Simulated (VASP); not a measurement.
## HfB2 with and without spin-orbit coupling

What does spin-orbit coupling change in HfB2, and what does it cost? All runs use PBE. Left out of this account: 1 further run (self-consistent run: a reference on another mesh). The start is a cell from a database of measured crystal structures.

Calculated with VASP 6.6.1; PBE; plane waves and PAW (Hf_pv, B), in the first sound run; inputs show where later runs differ.

**1. The structure**

It takes space group P6/mmm (No. 191, hexagonal). The conventional cell has a = 3.140 Å, b = 3.140 Å, c = 3.480 Å, α = 90.00°, β = 90.00°, γ = 120.00°. Nearest to Hf lie 12 B at 2.51 Å. Nearest to B lie 3 B at 1.81 Å and 6 Hf at 2.51 Å. Farther neighbours are not listed.

As a file:

```cif
data_structure
_symmetry_space_group_name_H-M 'P 1'
_symmetry_Int_Tables_number 1
_cell_length_a 3.1400
_cell_length_b 3.1400
_cell_length_c 3.4800
_cell_angle_alpha 90.000
_cell_angle_beta 90.000
_cell_angle_gamma 120.000
_cell_volume 29.71
loop_
_atom_site_label
_atom_site_type_symbol
_atom_site_fract_x
_atom_site_fract_y
_atom_site_fract_z
_atom_site_occupancy
Hf1 Hf 0.00000 0.00000 0.00000 1
B2 B 0.33333 0.66667 0.50000 1
B3 B 0.66667 0.33333 0.50000 1
```

**2. Bands along the symmetry lines (PBE)**

The mesh alone shows little of the dispersion and can miss band extrema, so KPOINTS_OPT adds a path through the symmetry points after the self-consistent cycle. PBE, the usual starting point, adds the gradient of the density.

INCAR reads:

```
SYSTEM = HfB2
PREC = Accurate
ENCUT = 420
EDIFF = 1E-06
NELM = 100
ISMEAR = -1
SIGMA = 0.05
LREAL = .FALSE.
ALGO = Normal
GGA = PE
NBANDS = 21
LASPH = .TRUE.
LORBIT = 11
LWAVE = .FALSE.
LCHARG = .FALSE.
KPAR = 4
```

POSCAR reads:

```
HfB2
1.0
    3.1400000000      0.0000000000      0.0000000000
   -1.5700000000      2.7193197679      0.0000000000
    0.0000000000      0.0000000000      3.4800000000
Hf B
1 2
Direct
    0.0000000000      0.0000000000      0.0000000000
    0.3333333333      0.6666666667      0.5000000000
    0.6666666667      0.3333333333      0.5000000000
```

KPOINTS reads:

```
Automatic mesh
0
Gamma
10 10 8
0 0 0
```

KPOINTS_OPT reads:

```
Line mode
16
Line-mode
Reciprocal
  0.00000000   0.00000000   0.00000000 GAMMA
  0.50000000   0.00000000   0.00000000 M

  0.50000000   0.00000000   0.00000000 M
  0.33333333   0.33333333   0.00000000 K

  0.33333333   0.33333333   0.00000000 K
  0.00000000   0.00000000   0.00000000 GAMMA

  0.00000000   0.00000000   0.00000000 GAMMA
  0.00000000   0.00000000   0.50000000 A

  0.00000000   0.00000000   0.50000000 A
  0.50000000   0.00000000   0.50000000 L

  0.50000000   0.00000000   0.50000000 L
  0.33333333   0.33333333   0.50000000 H

  0.33333333   0.33333333   0.50000000 H
  0.00000000   0.00000000   0.50000000 A

  0.50000000   0.00000000   0.50000000 L
  0.50000000   0.00000000   0.00000000 M

  0.33333333   0.33333333   0.00000000 K
  0.33333333   0.33333333   0.50000000 H
```

PAW data sets: Hf_pv and B (PBE family, release 64).

On the command line:

```
> mpirun -np 4 vasp_std
```

Output:

```text
[banner, memory and clock lines left out]
running    4 mpi-ranks, on    1 nodes
 distrk:  each k-point on    1 cores,    4 groups
 distr:  one band on    1 cores,    1 groups

 POSCAR found type information on POSCAR HfB
 POSCAR found :  2 types and       3 ions
 LDA part: xc-table for (Slater+PW92), standard interpolation
 POSCAR, INCAR and KPOINTS ok, starting setup
 FFT: planning ... GRIDC
 FFT: planning ... GRID_SOFT
 FFT: planning ... GRID
 WAVECAR not read
 entering main loop
       N       E                     dE             d eps       ncg     rms          rms(c)
DAV:   1     0.298091395153E+02    0.29809E+02   -0.63183E+03  2940   0.612E+02
DAV:   2    -0.273327463772E+02   -0.57142E+02   -0.53916E+02  3798   0.172E+02
DAV:   3    -0.287679465057E+02   -0.14352E+01   -0.14244E+01  3543   0.198E+01
DAV:   4    -0.287712524310E+02   -0.33059E-02   -0.33056E-02  3201   0.109E+00
DAV:   5    -0.287712590836E+02   -0.66526E-05   -0.66522E-05  3432   0.459E-02    0.525E+01
DAV:   6    -0.265172292642E+02    0.22540E+01   -0.99489E-01  3090   0.857E+00    0.383E+01
DAV:   7    -0.264641325666E+02    0.53097E-01   -0.51674E-01  3280   0.513E+00    0.115E+01
DAV:   8    -0.264019404367E+02    0.62192E-01   -0.10071E-01  3125   0.259E+00    0.122E+00
DAV:   9    -0.263979329715E+02    0.40075E-02   -0.98921E-03  3095   0.762E-01    0.280E-01
DAV:  10    -0.263977210922E+02    0.21188E-03   -0.49585E-04  3220   0.161E-01    0.231E-01
DAV:  11    -0.263977281830E+02   -0.70908E-05   -0.52401E-05  3326   0.426E-02    0.860E-02
DAV:  12    -0.263977257524E+02    0.24305E-05   -0.24686E-06  3220   0.945E-03    0.485E-03
DAV:  13    -0.263977257586E+02   -0.61475E-08   -0.12124E-07  1600   0.240E-03
   1 F= -.26397726E+02 E0= -.26396431E+02  d E =-.259015E-02
 Start KPOINTS_OPT (optional k-point list driver)
k-point batch [1-70\144]
       N       E                     dE             ncg
DAV:   1    -0.386413545749E+04   -0.26202E+05     2940
DAV:   2    -0.779780904887E+04   -0.39337E+04     3558
DAV:   3    -0.790150598616E+04   -0.10370E+03     3506
DAV:   4    -0.790175538241E+04   -0.24940E+00     3210
DAV:   5    -0.790175603106E+04   -0.64865E-03     3441
DAV:   6    -0.790175603342E+04   -0.23592E-05     2824
DAV:   7    -0.790175603356E+04   -0.14081E-06     2617
[...]
k-point batch [141-144\144]
       N       E                     dE             ncg
DAV:   1     0.391381788085E+05   -0.29616E+04      168
DAV:   2     0.388963498649E+05   -0.24183E+03      203
DAV:   3     0.388898949056E+05   -0.64550E+01      183
DAV:   4     0.388898814898E+05   -0.13416E-01      188
DAV:   5     0.388898814620E+05   -0.27783E-04      183
DAV:   6     0.388898814619E+05   -0.89945E-07      156
```

Wall time 9.6 s (4 MPI ranks of Intel Xeon 6975P-C (Granite Rapids), shared host); peak memory 0.66 GiB; 36 s of CPU time.

Lines that name or quote the potential files are left out of all logs, and their timing lines are given in words.

OUTCAR, selected parts (step 2):

```text
ion  position               nearest neighbor table
   1  0.000  0.000  0.000-   2 2.51   3 2.51   2 2.51   3 2.51   3 2.51   3 2.51   2 2.51   2 2.51
                             3 2.51   3 2.51   2 2.51   2 2.51
   2  0.333  0.667  0.500-   3 1.81   3 1.81   3 1.81   1 2.51   1 2.51   1 2.51   1 2.51   1 2.51
                             1 2.51
   3  0.667  0.333  0.500-   2 1.81   2 1.81   2 1.81   1 2.51   1 2.51   1 2.51   1 2.51   1 2.51
                             1 2.51

  LATTYP: Found a hexagonal cell.
 ALAT       =     3.1400000000
 C/A-ratio  =     1.1082802548

 Subroutine GETGRP returns: Found 24 space group operations
 (whereof 24 operations were pure point group operations)

The static configuration has the point symmetry D_6h.

 Found     70 irreducible k-points:

   k-points           NKPTS =     70   k-points in BZ     NKDIM =     70   number of bands    NBANDS=     21

   dimension x,y,z NGX =    24 NGY =   24 NGZ =   24
   dimension x,y,z NGXF=    48 NGYF=   48 NGZF=   48

   ENCUT  =  420.0 eV  30.87 Ry    5.56 a.u.   5.25  5.25  5.82*2*pi/ulx,y,z

   NELECT =      16.0000    total number of electrons

 k-points in reciprocal lattice and weights: Automatic mesh
   0.00000000  0.00000000  0.00000000       0.001
   0.10000000  0.00000000  0.00000000       0.007
   0.20000000  0.00000000  0.00000000       0.007
   0.30000000  0.00000000  0.00000000       0.007
   0.40000000  0.00000000  0.00000000       0.007
   0.50000000  0.00000000  0.00000000       0.004
   0.10000000  0.10000000  0.00000000       0.007
   0.20000000  0.10000000  0.00000000       0.015
   0.30000000  0.10000000  0.00000000       0.015
[...]
0.40000000  0.20000000  0.50000000       0.007
   0.30000000  0.30000000  0.50000000       0.007

 average (electrostatic) potential at core
       1 -34.4206       2 -25.0840       3 -25.0840

 E-fermi :   7.5668

 k-point     1 :       0.0000    0.0000    0.0000
  band No.  band energies     occupation
    ...
      4      -6.0812      2.00000
      5       4.6660      2.00000
      6       4.7737      2.00000
      7       4.7737      2.00000
      8       4.8893      2.00000
      9      11.6968      0.00000
     10      11.6968      0.00000
     11      12.3292      0.00000
     12      12.3292      0.00000
     13      12.6633      0.00000
    ...

 k-point     2 :       0.1000    0.0000    0.0000
  band No.  band energies     occupation
    ...
      4      -5.8659      2.00000
      5       4.1767      2.00000
      6       4.7073      2.00000
      7       4.7592      2.00000
      8       4.8793      2.00000
      9      10.9679      0.00000
     10      11.5472      0.00000
     11      11.5477      0.00000
     12      11.9452      0.00000
     13      13.2998      0.00000
    ...

 k-point     3 :       0.2000    0.0000    0.0000
  band No.  band energies     occupation
    ...
      4      -5.2525      2.00000
      5       2.8482      2.00000
      6       4.3029      2.00000
      7       4.6714      2.00000
      8       5.3117      2.00000
      9       9.8491      0.00000
     10      11.1882      0.00000
     11      11.3914      0.00000
     12      11.8554      0.00000
     13      13.6834      0.00000
    ...

  Total        0.1411124      0.1411124      0.2852106      0.0000000      0.0000000     -0.0000000
  in kB        7.6086336      7.6086336     15.3782539      0.0000000      0.0000000     -0.0000000
  external PRESSURE =      10.1985071 kB  Pullay stress =       0.0000000 kB

  energy-cutoff  :      420.00
  volume of cell :       29.71
      direct lattice vectors                 reciprocal lattice vectors
     3.140000000  0.000000000  0.000000000     0.318471338  0.183869512  0.000000000
    -1.570000000  2.719319768  0.000000000     0.000000000  0.367739025  0.000000000
     0.000000000  0.000000000  3.480000000     0.000000000  0.000000000  0.287356322

 POSITION                                       TOTAL-FORCE (eV/Angst)
 -----------------------------------------------------------------------------------
      0.00000      0.00000      0.00000        -0.000000     -0.000000      0.000000
     -0.00000      1.81288      1.74000        -0.000000      0.000000      0.000000
      1.57000      0.90644      1.74000         0.000000     -0.000000      0.000000
 -----------------------------------------------------------------------------------
    total drift:                               -0.000000      0.000000      0.000000

  FREE ENERGIE OF THE ION-ELECTRON SYSTEM (eV)
  ---------------------------------------------------
  free  energy   TOTEN  =       -26.3977257586 eV

  energy  without entropy=      -26.3951356055  energy(sigma->0) =      -26.39643068

 total charge
# of ion       s       p       d       tot
------------------------------------------
    1        0.298   6.580   1.837   8.714
    2        0.664   1.276   0.000   1.940
    3        0.664   1.276   0.000   1.940
--------------------------------------------------
tot          1.626   9.131   1.837  12.594

[... 3 further parts left out ...]
```

Spin-orbit coupling is off here; with elements this heavy it splits and shifts levels by tenths of an eV or more. Harder data sets than Hf_pv exist (the GW ones), and pressures, volumes and forces can shift noticeably with them.

This step gave:

- SCF cycles: 13
- electrons: 16
- bands: 21
- irreducible k-points: 70
- symmetry operations: 24
- free energy (TOTEN): -26.40 eV
- energy at zero smearing: -26.40 eV
- Fermi energy: 7.567 eV
- pressure: 1.020 GPa
- metallic: yes

Electronic bands along the path, in eV, zero at the Fermi level; # counts the bands kept:

```tsv
point	#2	#3	#4	#5	#6	#7	#8	#9
Γ	-2.90	-2.79	-2.79	-2.68	4.13	4.13	4.76	4.76
0.53 of the way	-5.73	-3.54	-3.01	-2.16	2.24	3.35	3.67	4.15
M	-8.95	-4.02	-3.33	-2.76	2.21	2.83	5.68	5.82
0.47 of the way	-8.79	-5.32	-3.69	-0.82	-0.30	3.63	5.16	5.96
K	-8.19	-7.64	-2.49	-2.49	1.83	1.83	3.55	9.50
0.47 of the way	-5.92	-4.37	-3.57	-1.02	1.35	1.57	4.84	6.51
Γ	-2.90	-2.79	-2.79	-2.68	4.13	4.13	4.76	4.76
0.47 of the way	-5.82	-2.26	-2.26	0.05	1.64	1.64	3.22	3.22
A	-8.27	-1.09	-1.09	0.42	0.42	1.10	1.10	2.34
0.47 of the way	-6.71	-4.71	-3.58	-1.46	2.71	2.72	3.20	4.24
L	-7.40	-4.86	-4.61	-2.57	4.11	4.26	6.35	7.30
0.53 of the way	-7.96	-5.20	-3.89	-2.78	4.47	5.61	6.65	6.68
H	-9.03	-5.39	-3.06	-3.06	4.56	5.50	7.03	7.03
0.53 of the way	-6.23	-5.23	-4.09	-1.85	2.91	3.74	3.77	4.35
A	-8.27	-1.09	-1.09	0.42	0.42	1.10	1.10	2.34
jump to L	-7.40	-4.86	-4.61	-2.57	4.11	4.26	6.35	7.30
0.47 of the way	-8.66	-4.28	-3.28	-3.13	1.52	5.01	6.10	6.92
M	-8.95	-4.02	-3.33	-2.76	2.21	2.83	5.68	5.82
jump to K	-8.19	-7.64	-2.49	-2.49	1.83	1.83	3.55	9.50
0.47 of the way	-8.58	-6.75	-2.86	-2.86	3.76	3.76	4.12	7.56
H	-9.03	-5.39	-3.06	-3.06	4.56	5.50	7.03	7.03
```

Of the projections kept (Hf, B), the largest for each band there; the rest of the weight can lie on other orbitals:

```tsv
point	#2	#3	#4	#5	#6	#7	#8	#9
Γ	Hf 0.97	B 0.62	B 0.62	B 0.66	Hf 1.00	Hf 1.00	Hf 0.67	Hf 0.67
M	B 0.78	Hf 0.57	B 0.88	Hf 0.87	B 0.82	Hf 1.00	Hf 0.72	Hf 0.94
K	B 0.76	B 0.64	Hf 0.59	Hf 0.59	Hf 0.78	Hf 0.78	Hf 0.86	Hf 0.61
Γ	Hf 0.97	B 0.62	B 0.62	B 0.66	Hf 1.00	Hf 1.00	Hf 0.67	Hf 0.67
A	Hf 0.60	B 1.00	B 1.00	Hf 0.76	Hf 0.76	Hf 1.00	Hf 1.00	Hf 0.87
L	B 0.79	B 0.69	Hf 0.74	Hf 0.55	B 0.72	Hf 0.96	Hf 1.00	Hf 0.78
```

The electronic bands as a text plot (rows in eV, shown from -8.0 to 5.1 only):

```
    4.8 |        **  *    * **         *    *** **      *      **
    4.3 |*** **  * *    *  **        * *****   * *            *
    3.7 | ***       *    *** **       ***       * *      *  **
    3.2 | *  ** * *                 ***          **   *   *  *
    2.6 |  * ***         **    *   ***            ***      *
    2.1 |   *  **  **   **    * *** *              * * *  ***
    1.6 |            * **      * * *               **   **
    1.0 |          *  *         * *                 **
    0.5 |        *    **       * ***                **
   -0.1 |
   -0.6 |         *   **      *     *              *
   -1.2 |               *        **               *  *
   -1.7 |        * * *   *   *  *    *              *
   -2.3 |  ***      *     *   **   *  **         *
   -2.8 |********  *      ****      *   *********  *  ** ********
   -3.4 | *** *** *  ***** *        **      * *    *    ****
   -3.9 |    *****      * *  *        *    *   *  *    * ***
   -4.5 |  *     *                   * * **     ***   ***
   -5.0 |   *          * *    *        *****   **     *
   -5.5 |         *     *             *     ***  *              *
   -6.1 |    *        **       *      *          *             *
   -6.6 |                            * *          *           *
   -7.2 |          * **         *   *   **     **            *
   -7.7 |     *     **             *      **       *  *     *
         Γ      M   K       Γ     A      L   H      A|L   M|K   H
```

There is no gap at this level.

[end of part 1 of 4]

[Lines on the potential files, build, host, timing and source positions are cut from VASP's logs without a mark.]

[Logs are printed without paths, hosts, clocks, repeated set-up lines and the standing remarks that a program may print on its own settings, such as how far it seeks lower states.]

[Hosts, paths, dates, database ids (printed as entryN), source tags and the programs' standing remarks are cut or masked in the printed files.]

[A measured line is paired with the nearest computed mode of its activity, which favours agreement.]

[In band tables of VASP the shares of atoms and orbitals are scaled to a sum of 1 inside the atoms' spheres.]
